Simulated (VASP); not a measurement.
# LaAs (P4/mmm) in VASP: notebook

Runs on LaAs. Level: PBE. Tasks: single point.

Program: VASP 6.6.1. These are calculated values, not measurements. Logs are shortened: lines on timing, memory, paths and dates and some standing lists are left out, and cuts for length are marked.

### 1 Starting point

It takes space group P4/mmm (No. 123, tetragonal). Conventional cell: a = 3.901 Å, b = 3.901 Å, c = 3.389 Å, α = 90.00°, β = 90.00°, γ = 90.00°. Around La (site symmetry 4/mmm) lie 8 As at 3.24 Å and 2 La at 3.39 Å. Around As (site symmetry 4/mmm) lie 8 La at 3.24 Å and 2 As at 3.39 Å.

The cell comes from a database or a generator and needn't be the stable form of this composition.

### 2 Single point, PBE

INCAR reads:

```
SYSTEM = LaAs
  ALGO = Normal
  EDIFF = 1E-6
  ENCUT = 400
  GGA = PE
  ISIF = 2
  ISMEAR = 0
  LASPH = .TRUE.
  LCHARG = .TRUE.
  LELF = .TRUE.
  LREAL = .FALSE.
  LVHAR = .TRUE.
  LWAVE = .FALSE.
  NELM = 80
  PREC = Accurate
  SIGMA = 0.02
```

KPOINTS reads:

```
k-points
0
G
  3 3 4
  0 0 0
```

POSCAR reads:

```
LaAs
1.0
    3.9011810000      0.0000000000      0.0000000000
    0.0000000000      3.9011810000      0.0000000000
    0.0000000000      0.0000000000      3.3887170000
La As
1 1
Direct
    0.0000000000      0.0000000000      0.0000000000
    0.5000000000      0.5000000000      0.5000000000
```

Potentials or basis: VASP PAW PBE potentials, release 64 (La_GW, As_GW).

Command:

```console
cat potpaw_PBE.64/La_GW/POTCAR potpaw_PBE.64/As_GW/POTCAR > POTCAR
mpirun -np 1 vasp_std > vasp.out
```

OUTCAR:

```text
SYSTEM = LaAs
   EDIFF = 1E-6
   ENCUT = 400
   GGA = PE
   ISIF = 2
   ISMEAR = 0
   LASPH = .TRUE.
   LREAL = .FALSE.
   NELM = 80
   PREC = Accurate

 ion  position               nearest neighbor table
   1  0.000  0.000  0.000-
   2  0.500  0.500  0.500-

  LATTYP: Found a simple tetragonal cell.
 ALAT       =     3.9011810000
 C/A-ratio  =     0.8686387532

  Lattice vectors:

 A1 = (   3.9011810000,   0.0000000000,   0.0000000000)
 A2 = (   0.0000000000,   3.9011810000,   0.0000000000)
 A3 = (   0.0000000000,   0.0000000000,   3.3887170000)

Analysis of symmetry for initial positions (statically):
=====================================================================
 Subroutine PRICEL returns:
 Original cell was already a primitive cell.

 Routine SETGRP: Setting up the symmetry group for a
 simple tetragonal supercell.

 Subroutine GETGRP returns: Found 16 space group operations
 (whereof 16 operations were pure point group operations)
 out of a pool of 16 trial point group operations.

The static configuration has the point symmetry D_4h.

Analysis of symmetry for dynamics (positions and initial velocities):
=====================================================================
 Subroutine PRICEL returns:
 Original cell was already a primitive cell.

 Routine SETGRP: Setting up the symmetry group for a
 simple tetragonal supercell.

 Subroutine GETGRP returns: Found 16 space group operations
 (whereof 16 operations were pure point group operations)
 out of a pool of 16 trial point group operations.

The dynamic configuration has the point symmetry D_4h.

 Subroutine INISYM returns: Found 16 space group operations
 (whereof 16 operations are pure point group operations),
 and found     1 'primitive' translations

----------------------------------------------------------------------------------------

                                     Primitive cell

  volume of cell :      51.5736

  direct lattice vectors                    reciprocal lattice vectors
     3.901181000  0.000000000  0.000000000     0.256332634  0.000000000  0.000000000
     0.000000000  3.901181000  0.000000000     0.000000000  0.256332634  0.000000000
     0.000000000  0.000000000  3.388717000     0.000000000  0.000000000  0.295096935

  length of vectors
     3.901181000  3.901181000  3.388717000     0.256332634  0.256332634  0.295096935

  position of ions in fractional coordinates (direct lattice)
     0.000000000  0.000000000  0.000000000
     0.500000000  0.500000000  0.500000000

  ion indices of the primitive-cell ions
   primitive index   ion index
                 1           1
                 2           2

----------------------------------------------------------------------------------------

 KPOINTS: k-points

Automatic generation of k-mesh.
 Grid dimensions read from file:
 generate k-points for:    3    3    4

 Generating k-lattice:

  Cartesian coordinates                     Fractional coordinates (reciprocal lattice)
     0.085444211  0.000000000  0.000000000     0.333333333  0.000000000  0.000000000
     0.000000000  0.085444211  0.000000000     0.000000000  0.333333333  0.000000000
     0.000000000  0.000000000  0.073774234     0.000000000  0.000000000  0.250000000

  Length of vectors
     0.085444211  0.085444211  0.073774234

  Shift w.r.t. Gamma in fractional coordinates (k-lattice)
     0.000000000  0.000000000  0.000000000

 Subroutine IBZKPT returns following result:
 ===========================================

 Found      9 irreducible k-points:

 Following reciprocal coordinates:
            Coordinates               Weight
  0.000000  0.000000  0.000000      1.000000
  0.333333  0.000000  0.000000      4.000000
  0.333333  0.333333  0.000000      4.000000
  0.000000  0.000000  0.250000      2.000000
  0.333333  0.000000  0.250000      8.000000
  0.333333  0.333333  0.250000      8.000000
  0.000000  0.000000  0.500000      1.000000
  0.333333  0.000000  0.500000      4.000000
  0.333333  0.333333  0.500000      4.000000
   k-points           NKPTS =      9   k-points in BZ     NKDIM =      9   number of bands    NBANDS=     12
   number of dos      NEDOS =    301   number of ions     NIONS =      2
   total plane-waves  NPLWV =  18816
   dimension x,y,z NGX =    28 NGY =   28 NGZ =   24
   dimension x,y,z NGXF=    56 NGYF=   56 NGZF=   48
   ions per type =               1   1
   NGX,Y,Z   is equivalent  to a cutoff of  11.93, 11.93, 11.77 a.u.
   NGXF,Y,Z  is equivalent  to a cutoff of  23.86, 23.86, 23.55 a.u.
 SYSTEM =  LaAs
   PREC   = accura    normal or accurate (medium, high low for compatibility)
   ISTART =      0    job   : 0-new  1-cont  2-samecut
   ICHARG =      2    charge: 1-file 2-atom 10-const
   ISPIN  =      1    spin polarized calculation?
   LNONCOLLINEAR =      F non collinear calculations
   LSORBIT =      F    spin-orbit coupling
   LASPH  =      T    aspherical Exc in radial PAW
   ENCUT  =  400.0 eV  29.40 Ry    5.42 a.u.   6.36  6.36  5.53*2*pi/ulx,y,z
   NELM   =     80;   NELMIN=  2; NELMDL= -5     # of ELM steps
   EDIFF  = 0.1E-05   stopping-criterion for ELM
   LREAL  =      F    real-space projection
   EDIFFG = 0.1E-04   stopping-criterion for IOM
   NSW    =      0    number of steps for IOM
   IBRION =     -1    ionic relax: 0-MD 1-quasi-New 2-CG
   NFREE  =      0    steps in history (QN), initial steepest desc. (CG)
   ISIF   =      2    stress and relaxation
   ISYM   =      2    0-nonsym 1-usesym 2-fastsym
   POTIM  = 0.5000    time-step for ionic-motion
   TEBEG  =    0.0;   TEEND  =   0.0 temperature during run
   PSTRESS=    0.0 pullay stress
   NELECT =      16.0000    total number of electrons
   NUPDOWN=      -1.0000    fix difference up-down
   EMIN   =  10.00;   EMAX   =-10.00  energy-range for DOS
   EFERMI =   0.00;   METHOD = LEGACY
   ISMEAR =     0;   SIGMA  =   0.02  broadening in eV -4-tet -1-fermi 0-gaus
   EFERMI_NEDOS =   21; number of points for ismear=-14 and -15
   IALGO  =     38    algorithm
   IMIX   =      4    mixing-type and parameters
     AMIX     =   0.40;   BMIX     =  1.00
     AMIX_MAG =   1.60;   BMIX_MAG =  1.00
  volume/ion in A,a.u.               =      25.79       174.02
  Fermi-wavevector in a.u.,A,eV,Ry     =   1.108253  2.094295 16.711018  1.228225
  Thomas-Fermi vector in A             =   2.244778
   LORBIT       =      0    0 simple, 1 ext, 2 COOP (PROOUT), +10 PAW based schemes
   GGA     = PE    functional components
   LHFCALC =     F    Hartree Fock is set to
   AEXX    =    0.0000 exact exchange contribution
   IVDW    =     0    specifies the selected vdW correction
   LEPSILON=     F    determine dielectric tensor
   LRPA    =     F    only Hartree local field effects (RPA)
 non-spin polarized calculation
 Gauss-broadening in eV      SIGMA  =   0.02
  energy-cutoff  :      400.00
  volume of cell :       51.57
 maximum number of plane-waves:       947
 NGX is ok and might be reduce to    28
   NGX = 13   NGY = 13   NGZ = 11

 number of electron      15.9999997 magnetization

 Free energy of the ion-electron system (eV)
  ---------------------------------------------------
  ext. energy  EPLUGINS =         0.00000000
  ---------------------------------------------------
  free energy    TOTEN  =       -11.89053946 eV

  energy without entropy =      -11.88954078  energy(sigma->0) =      -11.89004012

 E-fermi :   8.4883     XC(G=0): -10.4160

 val. band max:        8.0563103970   @ k =   0.0000   0.0000   0.2500
 cond. band min:       8.4978306810   @ k =   0.3333   0.3333   0.0000
 fundamental gap:      0.4415202840
 Fermi energy:         8.4882919555

 k-point     1 :       0.0000    0.0000    0.0000
  band No.  band energies     occupation
      1     -24.3353      2.00000
      2      -7.8250      2.00000
      3      -7.8250      2.00000
      4      -7.2773      2.00000
      5      -2.6379      2.00000
      6       7.5139      2.00000
      7       7.5853      2.00000
      8       7.9759      2.00000
      9       7.9759      2.00000
     10       9.4178      0.00000
     11      10.3046      0.00000
     12      10.3057      0.00000

 k-point     2 :       0.3333    0.0000    0.0000
  band No.  band energies     occupation
      1     -24.3005      2.00000
      2      -8.4399      2.00000
      3      -7.7621      2.00000
      4      -7.2350      2.00000
      5      -1.6778      2.00000
      6       4.8166      2.00000
      7       6.9079      2.00000
      8       8.0312      2.00000
      9       9.0031      0.00000
     10       9.9040      0.00000
     11      10.0390      0.00000
     12      10.2822      0.00000

 k-point     3 :       0.3333    0.3333    0.0000
  band No.  band energies     occupation
      1     -24.2664      2.00000
      2      -8.3119      2.00000
      3      -8.2289      2.00000
      4      -7.1992      2.00000
      5      -1.7898      2.00000
      6       5.4303      2.00000
      7       6.4590      2.00000
      8       8.4978      0.50000
      9       9.2462      0.00000
     10      10.0725      0.00000
     11      10.1330      0.00000
     12      10.4955      0.00000
[... 61 lines left out ...]
 k-point     8 :       0.3333    0.0000    0.5000
  band No.  band energies     occupation
      1     -24.1019      2.00000
      2      -8.9232      2.00000
      3      -8.0312      2.00000
      4      -7.5542      2.00000
      5      -1.2534      2.00000
      6       5.1794      2.00000
      7       6.6356      2.00000
      8       7.8033      2.00000
      9       9.1088      0.00000
     10      10.1133      0.00000
     11      10.2875      0.00000
     12      10.3284      0.00000

 k-point     9 :       0.3333    0.3333    0.5000
  band No.  band energies     occupation
      1     -24.0714      2.00000
      2      -8.8231      2.00000
      3      -7.9662      2.00000
      4      -7.9383      2.00000
      5      -0.9793      2.00000
      6       4.7258      2.00000
      7       4.9168      2.00000
      8       6.0040      2.00000
      9      10.2339      0.00000
     10      10.3239      0.00000
     11      10.3737      0.00000
     12      10.6025      0.00000

------------------------ aborting loop because EDIFF is reached ----------------------------------------

  FORCE on cell =-STRESS in cart. coord.  units (eV):
  Direction    XX          YY          ZZ          XY          YZ          ZX
  --------------------------------------------------------------------------------------
  -------------------------------------------------------------------------------------
  Total        0.1912899      0.1912899     -1.6862115      0.0000000      0.0000000     -0.0000000
  in kB        5.9425816      5.9425816    -52.3835736      0.0000000      0.0000000     -0.0000000
  external PRESSURE =     -13.4994701 kB  Pullay stress =       0.0000000 kB

 VOLUME and BASIS-vectors are now :
 -----------------------------------------------------------------------------
  energy-cutoff  :      400.00
  volume of cell :       51.57
      direct lattice vectors                 reciprocal lattice vectors
     3.901181000  0.000000000  0.000000000     0.256332634  0.000000000  0.000000000
     0.000000000  3.901181000  0.000000000     0.000000000  0.256332634  0.000000000
     0.000000000  0.000000000  3.388717000     0.000000000  0.000000000  0.295096935

 POSITION                                       TOTAL-FORCE (eV/Angst)
 -----------------------------------------------------------------------------------
      0.00000      0.00000      0.00000         0.000000      0.000000      0.000000
      1.95059      1.95059      1.69436         0.000000      0.000000      0.000000
 -----------------------------------------------------------------------------------
    total drift:                                0.000000      0.000000      0.000000

  FREE ENERGIE OF THE ION-ELECTRON SYSTEM (eV)
  ---------------------------------------------------
  free  energy   TOTEN  =       -11.8905394580 eV

  energy  without entropy=      -11.8895407826  energy(sigma->0) =      -11.89004012
```

Run time: 9.9 s. Hardware: 1 thread of AMD EPYC 9R14 (Zen 4), shared host; peak memory 0.12 GiB.

Results:

```yaml
Free_energy: -11.8905 eV
Pressure: -1.3 GPa
Band_gap_on_the_k_mesh: none (metal or under the smearing width)
```

Levels at points of the mesh, in eV from the Fermi level:
```csv
k point,band 4,band 5,band 6,band 7,band 8,band 9,band 10,band 11,band 12
"(0.00, 0.00, 0.00)",-15.77,-11.13,-0.97,-0.90,-0.51,-0.51,0.93,1.82,1.82
"(0.00, 0.00, 0.50)",-16.08,-9.38,-4.54,-1.48,-1.48,0.52,1.37,1.81,1.95
```

Caveat: the k mesh is coarse (spacing up to 0.54 Å⁻¹), so the values aren't converged.

(Continued in part 2 of 2.)
